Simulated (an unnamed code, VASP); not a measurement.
# Cross-check of F (Fluorine) between VASP and the unnamed code

Aim: how closely do two programs agree when they are given the same cell, functional and k mesh? Of the first pair: The structure shown is the start of the unnamed-code relaxation below; VASP solves that cell, so the two are compared at the walk's first step.

Program: the unnamed code. Level of theory: plane waves, with VASP 6.6.1 beside it; PBEsol. Results are calculated unless marked as measured.

## (1) The structure

Symmetry: C2/m, No. 12, monoclinic system. The conventional cell has a = 5.210 Å, b = 3.107 Å, c = 6.900 Å, α = 90.00°, β = 102.17°, γ = 90.00°. Nearest to F lie 1 F at 1.33 Å. Nearest to F lie 1 F at 1.33 Å.

## (2) the unnamed code: relaxation, PBEsol

The unnamed code runs on its default PAW (the set named soft_2) files.

The two programs are compared at the cell with which this relaxation starts, whose forces are those of its first step.

input.yaml reads:

```yaml
crystal:
  lattice:
    - [2.6049876523, -1.553519909, 0.0]
    - [2.6049876523, 1.553519909, 0.0]
    - [-1.4550153795, 0.0, 6.7445659523]
  atoms:
    - { symbol: F, position: [0.0628561078, 0.0628561078, 0.0942131964] }
    - { symbol: F, position: [0.9371438922, 0.9371438922, 0.9057868036] }
    - { symbol: F, position: [0.499712342, 0.499712342, 0.5961091839] }
    - { symbol: F, position: [0.500287658, 0.500287658, 0.4038908161] }
kpoints:
  mp_grid: { grid: [10, 10, 4] }
hamiltonian:
  xc: pbesol
scf:
  occupations: { method: gaussian, width: 0.02 }
output:
  forces: true
  stress: true
  eigenvalues: true
relax:
  adjacent_minimum: "off"
  f_tol: 0.001
  max_steps: 60
  cell: { stress_tol: 0.02, fix: [volume] }
```

The run is started by

```sh
dft run input.yaml --threads 4 --pin off --max-ram 8192MiB --backend cpu --events-out ev --progress --plain --runs-dir out
```

Numbers of over 12 decimals in the logs are rounded to 6 here.

Log:

```text
Engine: dft, aarch64-unknown-linux-gnu
Pseudopotentials: kind: paw
Pseudopotential: F, paw, valence charge 7, recommended cutoff 420 eV (normal), F.paw
Functional definition: PBEsol
  exchange = pbesol_x
  correlation = pbesol_c
Crystal: 4 atoms, lattice volume = 54.589 Å³
Basis set: ecut = 420 eV, 1065 PW (Γ), exchange–correlation on 48×48×96 points (8 copies of the dense FFT grid, shifted against one another)
Bands: 18, of which v1, the nominal top of the filled ones, is band 14 counted from 1 (13 counted from 0)
Symmetry: 4 space group operations
Space group: C2/m (ITA 12), of the structure as read, at distance tolerance 3.8e-5 Å
k-points: 117 of 400
Non-local potential: F, projectors of the file, l = 0: 2, l = 1: 2, l = 2: 1
PAW form: soft (Blöchl's): semilocal exchange-correlation on the pseudo side does not see the compensation charge
PAW frozen core: F, regenerated for the run's functional, and the local potential with it (the file was generated under x = pbe(κ = 0.804, μ = 0.219515), c = pbe(β = 0.066725))
PAW one-centre angular grid: F, 110 points (default); XC on 64 Gauss nodes
Initial density: superposition of atomic densities (neutral atoms: chi_scale 0, normalization atom), corrected by the library's trained network
Initial wavefunctions: pseudopotential atomic-orbital guess
Functional: x = pbesol(κ = 0.804, μ = 0.123457), c = pbesol(β = 0.046)
SCF iter   1: F=—  HF=-3190.342289 eV  |F-HF|=—  |Δ(HF+E_count)|=         —  Δρ=1.05e-2  dr2=2.85e-2  ethr=1.77e-3  ⟨swp⟩=6.4  Hψ=9861  notcnv=0
preconditioner: auto → none  [insulator: Δε(μ)=3.602 eV  Ē_g=17.527 eV  σ=0.020 eV  W_gap=1.00  n_scr=8 (ndim 8)  ℏωp=26.6 eV  f_vac=0.238  D(μ)=0.00/eV (n_scr^D=0)  ε∞_Penn≈3.3]
SCF iter   2: F=—  HF=-3190.332972 eV  |F-HF|=—  |Δ(HF+E_count)|=   9.32e-3  Δρ=1.79e-3  dr2=5.16e-4  ethr=1.02e-4  ⟨swp⟩=2.2  Hψ=4738  notcnv=0
SCF iter   3: F=—  HF=-3190.333122 eV  |F-HF|=—  |Δ(HF+E_count)|=   1.50e-4  Δρ=7.54e-4  dr2=6.70e-5  ethr=1.84e-6  ⟨swp⟩=2.0  Hψ=3748  notcnv=0
SCF iter   4: F=—  HF=-3190.333266 eV  |F-HF|=—  |Δ(HF+E_count)|=   1.45e-4  Δρ=3.25e-4  dr2=1.58e-5  ethr=2.39e-7  ⟨swp⟩=2.3  Hψ=3260  notcnv=0
SCF iter   5: F=—  HF=-3190.333289 eV  |F-HF|=—  |Δ(HF+E_count)|=   2.21e-5  Δρ=6.94e-5  dr2=7.07e-7  ethr=5.66e-8  ⟨swp⟩=2.6  Hψ=3873  notcnv=0
SCF iter   6: F=-3190.333290 eV  HF=-3190.333290 eV  |F-HF|=1.89e-8  |Δ(HF+E_count)|=   1.44e-6  Δρ=1.03e-5  dr2=2.31e-8  ethr=3.57e-10  ⟨swp⟩=5.1  Hψ=9373  notcnv=0
SCF 1 converged in 6 iterations: F = -3190.333290 eV  dr2 = 2.31e-8
  greatest PAW one-centre occupation: 0.938 electrons in one spin orbital (limit 2), on the F atom at site 3 (counted from 0), in its partial waves of l = 0
relax step   1: F+E_penalty+E_count = -3190.33329009 eV  Δ(F+E_penalty+E_count) = +0.000e0 eV  max|allowed force component| = 3.340e0 eV/Å  Δτ_max = 0.0000 Å  P = +10.400 GPa  Ω = 54.589 Å³  fix = [volume]  reactions: volume +10.400 GPa  (6 SCF iters, dr2 threshold 1.00e-7 eV, accepted)
[...]
relax step   2: F+E_penalty+E_count = -3190.54623902 eV  Δ(F+E_penalty+E_count) = -2.129e-1 eV  max|allowed force component| = 1.019e0 eV/Å  Δτ_max = 0.0502 Å  P = +4.278 GPa  Ω = 54.589 Å³  energy of the carried Pulay correction = -6.575e-17 eV  fix = [volume]  reactions: volume +4.278 GPa  (6 SCF iters, dr2 threshold 4.00e-7 eV, accepted)
[...]
relax step  39: F+E_penalty+E_count = -3190.57956340 eV  Δ(F+E_penalty+E_count) = +2.552e-5 eV  max|allowed force component| = 2.046e-4 eV/Å  Δτ_max = 0.0009 Å  P = +1.342 GPa  Ω = 54.589 Å³  energy of the carried Pulay correction = -3.902e-5 eV  fix = [volume]  reactions: volume +1.342 GPa  (5 SCF iters, dr2 threshold 2.84e-9 eV, accepted)
[...]
relax step  40: F+E_penalty+E_count = -3190.57950453 eV  Δ(F+E_penalty+E_count) = +5.887e-5 eV  max|allowed force component| = 2.715e-4 eV/Å  Δτ_max = 0.0000 Å  P = +1.342 GPa  Ω = 54.589 Å³  fix = [volume]  reactions: volume +1.342 GPa  stress off target by 2.53e-2 GPa on what of the cell is left free  SCF on the basis re-selected at this cell (its energy is not comparable with the rows above)  (6 SCF iters)
[...]
relax step  41: F+E_penalty+E_count = -3190.57948330 eV  Δ(F+E_penalty+E_count) = +2.123e-5 eV  max|allowed force component| = 2.048e-4 eV/Å  Δτ_max = 0.0006 Å  P = +1.341 GPa  Ω = 54.589 Å³  energy of the carried Pulay correction = -2.890e-5 eV  fix = [volume]  reactions: volume +1.341 GPa  (5 SCF iters, dr2 threshold 1.60e-9 eV, accepted)
[...]
relax step  42: F+E_penalty+E_count = -3190.57951535 eV  Δ(F+E_penalty+E_count) = -3.205e-5 eV  max|allowed force component| = 2.230e-4 eV/Å  Δτ_max = 0.0000 Å  P = +1.341 GPa  Ω = 54.589 Å³  fix = [volume]  reactions: volume +1.341 GPa  stress off target by 1.97e-2 GPa on what of the cell is left free  SCF on the basis re-selected at this cell (its energy is not comparable with the rows above)  (5 SCF iters)
basis re-selected at this cell: Δ(F+E_penalty+E_count) = -3.205e-5 eV, ΔP = +0.001 GPa vs the last step (what re-selecting the basis moved, of the pressure what is left beyond the Pulay correction that the steps carried, after the strain that the cell walked since its last selection, with what the two solves' SCF thresholds leave and, on support functions, any second-order correction that the steps lacked; it is no m [...]
SCF converged after 5 iterations
Free energy (F): -3190.579515 eV
Harris-Foulkes:  -3190.579515 eV  (|F-HF|=9.09e-13)
Internal energy: -3190.579515 eV  (E = F + TS)
E sigma→0 (E₀):  -3190.579515 eV
Fermi energy:    -1.016313 eV
--- Per-component energies (eV) ---
  E_band       = -302.405487
  E_kinetic    = 807.536087
  E_local      = -2647.792137  (includes V_loc(G=0)·N_el)
  E_nonlocal   = 294.952998
  E_hartree    = 947.855437
  E_xc         = -307.821846
  E_vxc        = -396.542110  (∫ρ·V_xc dr)
  E_paw        = -769.044407  (= ΣΔE_a)
  E_vpaw       = -256.279295  (= ΣTr[D̂ρ^β])
  E_aug_tail   = 0.008111  (compensation charges beyond the density's cutoff)
  E_ewald      = -1516.443530
  E_core_change = 0.169771  (= ΣΔE_core)
  E_smearing   = -0.000000  (= −TS)
  E_closure    = 0.000000  (closes the sum)
  Σ components = -3190.579515   (vs F -3190.579515, Δ=0.00e0)
--- Forces (eV/Å), atoms counted from 1 ---
  atom   1  F     -0.00011286     0.00000000    -0.00021507
  atom   2  F      0.00011286    -0.00000000     0.00021507
  atom   3  F      0.00007949    -0.00000000     0.00022303
  atom   4  F     -0.00007949     0.00000000    -0.00022303
  max |Σ_I F_I| component: 5.42e-20 eV/Å
--- Stress (GPa, compression-positive) ---
        1.359116       0.000000      -0.006517
        0.000000       1.325098       0.000000
       -0.006514       0.000000       1.340251
  P = ⅓ Tr σ = 1.3415 GPa (13.415 kbar)
--- Band table (eV; the first three rows and the last of 117) ---
  k-point 0: bands = [... 10 lower, -2.8387, -2.5856, -2.5697, -2.4323, 0.2970, 1.4990, 7.1675, 9.4431]
  k-point 1: bands = [... 10 lower, -2.8238, -2.6237, -2.5565, -2.4447, 0.4704, 1.3163, 7.4140, 8.8623]
  k-point 2: bands = [... 10 lower, -2.7941, -2.6760, -2.5391, -2.4603, 0.8450, 0.9314, 8.0242, 8.0664]
  k-point 116: bands = [... 10 lower, -3.1119, -2.9753, -2.5855, -2.5031, 0.9764, 1.0590, 11.8109, 12.0911]
--- Relaxed structure (31 steps of the walk, 28 accepted, 11 SCFs on fresh bases) ---
  F+E_penalty+E_count = -3190.57951535 eV   max|allowed force component| = 2.230e-4 eV/Å   (the final SCF, on the basis selected at the relaxed cell)
  cell:  # Å, volume = 54.5892 Å³
    - [2.684733, -1.527227, -0.154104]
    - [2.684733, 1.527227, -0.154104]
    - [-1.898549, 0, 6.765870]
  atoms:
    - { symbol: F, position: [0.088391, 0.088391, 0.098736] }
    - { symbol: F, position: [0.911609, 0.911609, 0.901264] }
    - { symbol: F, position: [0.496559, 0.496559, 0.598827] }
    - { symbol: F, position: [0.503441, 0.503441, 0.401173] }
```

Wall time 62 s (4 threads of Arm Neoverse V1, shared host); peak memory 0.41 GiB.

## (3) VASP: single point, PBEsol, start cell, pair 1

The same cell, functional, mesh and smearing now go to VASP, with its own data sets.

Lines of VASP's logs that name or quote its potential files are left out.

INCAR reads:

```
SYSTEM = F
PREC = Accurate
ENCUT = 520
EDIFF = 1E-06
NELM = 120
ISMEAR = 0
SIGMA = 0.02
LREAL = .FALSE.
ALGO = Normal
GGA = PS
NBANDS = 20
LORBIT = 11
LWAVE = .FALSE.
LCHARG = .FALSE.
ISIF = 2
LASPH = .TRUE.
GGA_COMPAT = .FALSE.
EFERMI = MIDGAP
KPAR = 2
```

POSCAR reads:

```
F
1.0
    2.6049880000     -1.5535200000      0.0000000000
    2.6049880000      1.5535200000      0.0000000000
   -1.4550150000      0.0000000000      6.7445660000
F
4
Direct
    0.0628560646      0.0628560646      0.0942131784
    0.9371437435      0.9371437435      0.9057868216
    0.4997122562      0.4997122562      0.5961092233
    0.5002875519      0.5002875519      0.4038907767
```

KPOINTS reads:

```
Automatic mesh
0
Gamma
10 10 4
0 0 0
```

The projector-augmented-wave data sets are F (PBE family, release 64).

The run is started by

```sh
mpirun -np 2 vasp_std
```

Log:

```text
[banner, memory and clock lines left out]
running    2 mpi-ranks, on    1 nodes
 distrk:  each k-point on    1 cores,    2 groups
 distr:  one band on    1 cores,    1 groups

 POSCAR found type information on POSCAR F
 POSCAR found :  1 types and       4 ions
|                                                                             |
|               ----> ADVICE to this user running VASP <----                  |
|                                                                             |
|     You enforced a specific xc type in the INCAR file but a different       |
|     [... a line on the potential file left out ...]
|     I HOPE YOU KNOW WHAT YOU ARE DOING!                                     |
|                                                                             |

 LDA part: xc-table for (Slater+PW92), standard interpolation
 POSCAR, INCAR and KPOINTS ok, starting setup
 FFT: planning ... GRIDC
 FFT: planning ... GRID_SOFT
 FFT: planning ... GRID
 WAVECAR not read
 entering main loop
       N       E                     dE             d eps       ncg     rms          rms(c)
DAV:   1     0.177666689172E+03    0.17767E+03   -0.16367E+04  4704   0.133E+03
DAV:   2    -0.175556751950E+01   -0.17942E+03   -0.17463E+03  6468   0.314E+02
DAV:   3    -0.923595865313E+01   -0.74804E+01   -0.74489E+01  5368   0.628E+01
DAV:   4    -0.927892275031E+01   -0.42964E-01   -0.42960E-01  5020   0.555E+00
DAV:   5    -0.927916649587E+01   -0.24375E-03   -0.24374E-03  5384   0.403E-01    0.113E+01
DAV:   6    -0.788143510221E+01    0.13977E+01   -0.57004E-01  4856   0.856E+00    0.631E+00
DAV:   7    -0.742043170736E+01    0.46100E+00   -0.72607E-01  4836   0.909E+00    0.804E-01
DAV:   8    -0.741746555925E+01    0.29661E-02   -0.87661E-02  4880   0.237E+00    0.125E-01
DAV:   9    -0.741751228412E+01   -0.46725E-04   -0.11810E-03  5276   0.296E-01    0.656E-02
DAV:  10    -0.741758425814E+01   -0.71974E-04   -0.22701E-04  5004   0.142E-01    0.263E-02
DAV:  11    -0.741758689000E+01   -0.26319E-05   -0.25949E-05  5304   0.508E-02    0.644E-03
DAV:  12    -0.741758653451E+01    0.35548E-06   -0.36501E-06  5036   0.166E-02
   1 F= -.74175865E+01 E0= -.74175865E+01  d E =0.000000E+00
```

From OUTCAR (step 3):

```text
ion  position               nearest neighbor table
   1  0.063  0.063  0.094-   2 1.33
   2  0.937  0.937  0.906-   1 1.33
   3  0.500  0.500  0.596-   4 1.33
   4  0.500  0.500  0.404-   3 1.33

  LATTYP: Found a base centered monoclinic cell.
 ALAT       =     5.2099760000
 B/A-ratio  =     0.5963635917
 C/A-ratio  =     1.3243299914
 COS(beta)  =    -0.2108800682

 Subroutine GETGRP returns: Found  4 space group operations
 (whereof  4 operations were pure point group operations)

The static configuration has the point symmetry C_2h.

 Found    117 irreducible k-points:

   k-points           NKPTS =    117   k-points in BZ     NKDIM =    117   number of bands    NBANDS=     20

   dimension x,y,z NGX =    24 NGY =   24 NGZ =   54
   dimension x,y,z NGXF=    48 NGYF=   48 NGZF=  108

   ENCUT  =  520.0 eV  38.22 Ry    6.18 a.u.   5.64  5.64 12.83*2*pi/ulx,y,z

   NELECT =      28.0000    total number of electrons

 k-points in reciprocal lattice and weights: Automatic mesh
   0.00000000  0.00000000  0.00000000       0.003
   0.10000000  0.00000000  0.00000000       0.010
   0.20000000  0.00000000  0.00000000       0.010
   0.30000000  0.00000000 -0.00000000       0.010
   0.40000000 -0.00000000  0.00000000       0.010
   0.50000000  0.00000000  0.00000000       0.005
   0.10000000  0.10000000  0.00000000       0.005
   0.20000000  0.10000000  0.00000000       0.010
   0.30000000  0.10000000  0.00000000       0.010
[...]
-0.40000000  0.40000000  0.50000000       0.005
   0.50000000  0.50000000  0.50000000       0.003

 average (electrostatic) potential at core
       1 -83.0620       2 -83.0620       3 -83.0459       4 -83.0459

 E-fermi :  -2.0741

 k-point     1 :       0.0000    0.0000    0.0000
  band No.  band energies     occupation
    ...
     10      -8.0188      2.00000
     11      -4.1248      2.00000
     12      -4.1175      2.00000
     13      -3.9783      2.00000
     14      -3.8448      2.00000
     15      -0.3034      0.00000
     16       1.0978      0.00000
     17       5.2764      0.00000
     18       7.1975      0.00000
     19       9.0707      0.00000
    ...

 k-point     2 :       0.1000    0.0000    0.0000
  band No.  band energies     occupation
    ...
     10      -8.0557      2.00000
     11      -4.1667      2.00000
     12      -4.1262      2.00000
     13      -4.0108      2.00000
     14      -3.9070      2.00000
     15      -0.2377      0.00000
     16       1.0747      0.00000
     17       5.5659      0.00000
     18       7.4972      0.00000
     19       9.2374      0.00000
    ...

 k-point     3 :       0.2000    0.0000    0.0000
  band No.  band energies     occupation
    ...
     10      -8.1133      2.00000
     11      -4.2944      2.00000
     12      -4.1675      2.00000
     13      -4.1350      2.00000
     14      -3.9886      2.00000
     15      -0.0679      0.00000
     16       1.0074      0.00000
     17       6.3638      0.00000
     18       8.3262      0.00000
     19       9.7227      0.00000
    ...

  Total        0.9433919      0.2102318     10.4689348      0.0000000      0.0000000      0.2996892
  in kB       27.6882908      6.1702454    307.2603329      0.0000000      0.0000000      8.7957938
  external PRESSURE =     113.7062897 kB  Pullay stress =       0.0000000 kB

  energy-cutoff  :      520.00
  volume of cell :       54.59
      direct lattice vectors                 reciprocal lattice vectors
     2.604988000 -1.553520000  0.000000000     0.191939464 -0.321849735  0.041407379
     2.604988000  1.553520000  0.000000000     0.191939464  0.321849735  0.041407379
    -1.455015000  0.000000000  6.744566000     0.000000000  0.000000000  0.148267509

 POSITION                                       TOTAL-FORCE (eV/Angst)
 -----------------------------------------------------------------------------------
      0.19040      0.00000      0.63543         1.189464     -0.000000      3.900145
      3.56456      0.00000      6.10914        -1.189464     -0.000000     -3.900145
      1.73614      0.00000      4.02050        -0.884587      0.000000      3.981628
      2.01882      0.00000      2.72407         0.884587     -0.000000     -3.981628
 -----------------------------------------------------------------------------------
    total drift:                                0.003944      0.000000     -0.000030

  FREE ENERGIE OF THE ION-ELECTRON SYSTEM (eV)
  ---------------------------------------------------
  free  energy   TOTEN  =        -7.4175865345 eV

  energy  without entropy=       -7.4175865345  energy(sigma->0) =       -7.41758653

 total charge
# of ion       s       p       d       tot
------------------------------------------
    1        1.764   4.178   0.000   5.941
    2        1.764   4.178   0.000   5.941
    3        1.764   4.178   0.000   5.941
    4        1.764   4.178   0.000   5.941
--------------------------------------------------
tot          7.055  16.710   0.000  23.765

[... 3 further parts left out ...]
```

The run ends at a pressure of 11.37 GPa, with forces up to 4.1 eV/Å.

## (4) Differences

Known differences besides the potentials themselves: the cutoff is 420 eV in the unnamed code and 520 eV in VASP; the unnamed code makes its cores anew for this functional, VASP keeps those of its PBE data sets. Total energies have different zeros and are not compared.

Forces (eV/Å; atoms numbered as in POSCAR):

| atom | unnamed code x, y, z | VASP x, y, z |
| --- | --- | --- |
| F1 | 1.001, 0.000, 3.271 | 1.189, 0.000, 3.900 |
| F2 | -1.001, 0.000, -3.271 | -1.189, 0.000, -3.900 |
| F3 | -0.744, 0.000, 3.340 | -0.885, 0.000, 3.982 |
| F4 | 0.744, 0.000, -3.340 | 0.885, 0.000, -3.982 |

The forces differ by 379 meV/Å r.m.s., which is 16.1 % of the r.m.s. force of 2.354 eV/Å (both taken over all components).

## (5) the unnamed code: relaxation, PBEsol

This run makes the geometry at which the two programs are then compared.

The structure compared here is the end of the unnamed-code relaxation.

This is the run of step 2 again, met here at its other cell.

## (6) VASP: single point, PBEsol, cell relaxed in part, pair 2

The same cell, functional, mesh and smearing now go to VASP, with its own data sets.

INCAR, as its differences from that of step 3:

```diff
@@ -2,3 +2,3 @@
 PREC = Accurate
-ENCUT = 520
+ENCUT = 600
 EDIFF = 1E-06
```

POSCAR reads:

```
F
1.0
    2.6847334969     -1.5272274811     -0.1541044809
    2.6847334969      1.5272274811     -0.1541044809
   -1.8985488697      0.0000000000      6.7658704116
F
4
Direct
    0.0883911416      0.0883911416      0.0987364819
    0.9116088584      0.9116088584      0.9012635181
    0.4965590240      0.4965590240      0.5988265154
    0.5034409760      0.5034409760      0.4011734846
```

KPOINTS is that of step 3.

The run is started by

```sh
mpirun -np 2 vasp_std
```

Log:

```text
[banner, memory and clock lines left out]
running    2 mpi-ranks, on    1 nodes
[...]
[... a notice as in an earlier step ...]

 LDA part: xc-table for (Slater+PW92), standard interpolation
 POSCAR, INCAR and KPOINTS ok, starting setup
[...]
entering main loop
       N       E                     dE             d eps       ncg     rms          rms(c)
DAV:   1     0.189344497070E+03    0.18934E+03   -0.17568E+04  4696   0.149E+03
DAV:   2    -0.104086788473E+01   -0.19039E+03   -0.18504E+03  6476   0.329E+02
DAV:   3    -0.943440034045E+01   -0.83935E+01   -0.83505E+01  5348   0.674E+01
DAV:   4    -0.948603899628E+01   -0.51639E-01   -0.51632E-01  5044   0.608E+00
[...]
DAV:  10    -0.775524236064E+01   -0.58323E-04   -0.20768E-04  5328   0.132E-01    0.246E-02
DAV:  11    -0.775524537369E+01   -0.30130E-05   -0.25080E-05  5408   0.588E-02    0.520E-03
DAV:  12    -0.775524535631E+01    0.17378E-07   -0.35065E-06  5248   0.190E-02
   1 F= -.77552454E+01 E0= -.77552454E+01  d E =0.000000E+00
```

Hardware: 2 MPI ranks of Intel Xeon Platinum 8559C (Emerald Rapids), shared host.

From OUTCAR (step 6):

```text
  Total        0.4204984      0.2784040      1.2240011      0.0000000      0.0000000      0.0429371
  in kB       12.3415144      8.1710820     35.9240996      0.0000000      0.0000000      1.2601936
  external PRESSURE =      18.8122320 kB  Pullay stress =       0.0000000 kB

 POSITION                                       TOTAL-FORCE (eV/Angst)
 -----------------------------------------------------------------------------------
      0.28716      0.00000      0.64080         0.168626      0.000000      0.376470
      3.18376      0.00000      5.81687        -0.168626      0.000000     -0.376470
      1.52936      0.00000      3.89854        -0.120681      0.000000      0.400573
      1.94156      0.00000      2.55912         0.120681      0.000000     -0.400573
 -----------------------------------------------------------------------------------
    total drift:                                0.000000     -0.000000     -0.000000

  FREE ENERGIE OF THE ION-ELECTRON SYSTEM (eV)
  ---------------------------------------------------
  free  energy   TOTEN  =        -7.7552453563 eV

  energy  without entropy=       -7.7552453563  energy(sigma->0) =       -7.75524536

[... 1 part as in an earlier step ...]

[... 2 further parts left out ...]
[key lines of the parts left out:]
E-fermi :  -2.8993
```

The run ends at a pressure of 1.88 GPa, with forces up to 0.42 eV/Å.

[end of part 1 of 2]

[Lines on the potential files, build, host, timing and source positions are cut from VASP's logs without a mark.]

[Logs are printed without paths, hosts, clocks, repeated set-up lines and the standing remarks that a program may print on its own settings, such as how far it seeks lower states.]

[Hosts, paths, dates, database ids (printed as entryN), source tags and the programs' standing remarks are cut or masked in the printed files.]

[VASP runs that did not converge can be left out without a line of their own.]
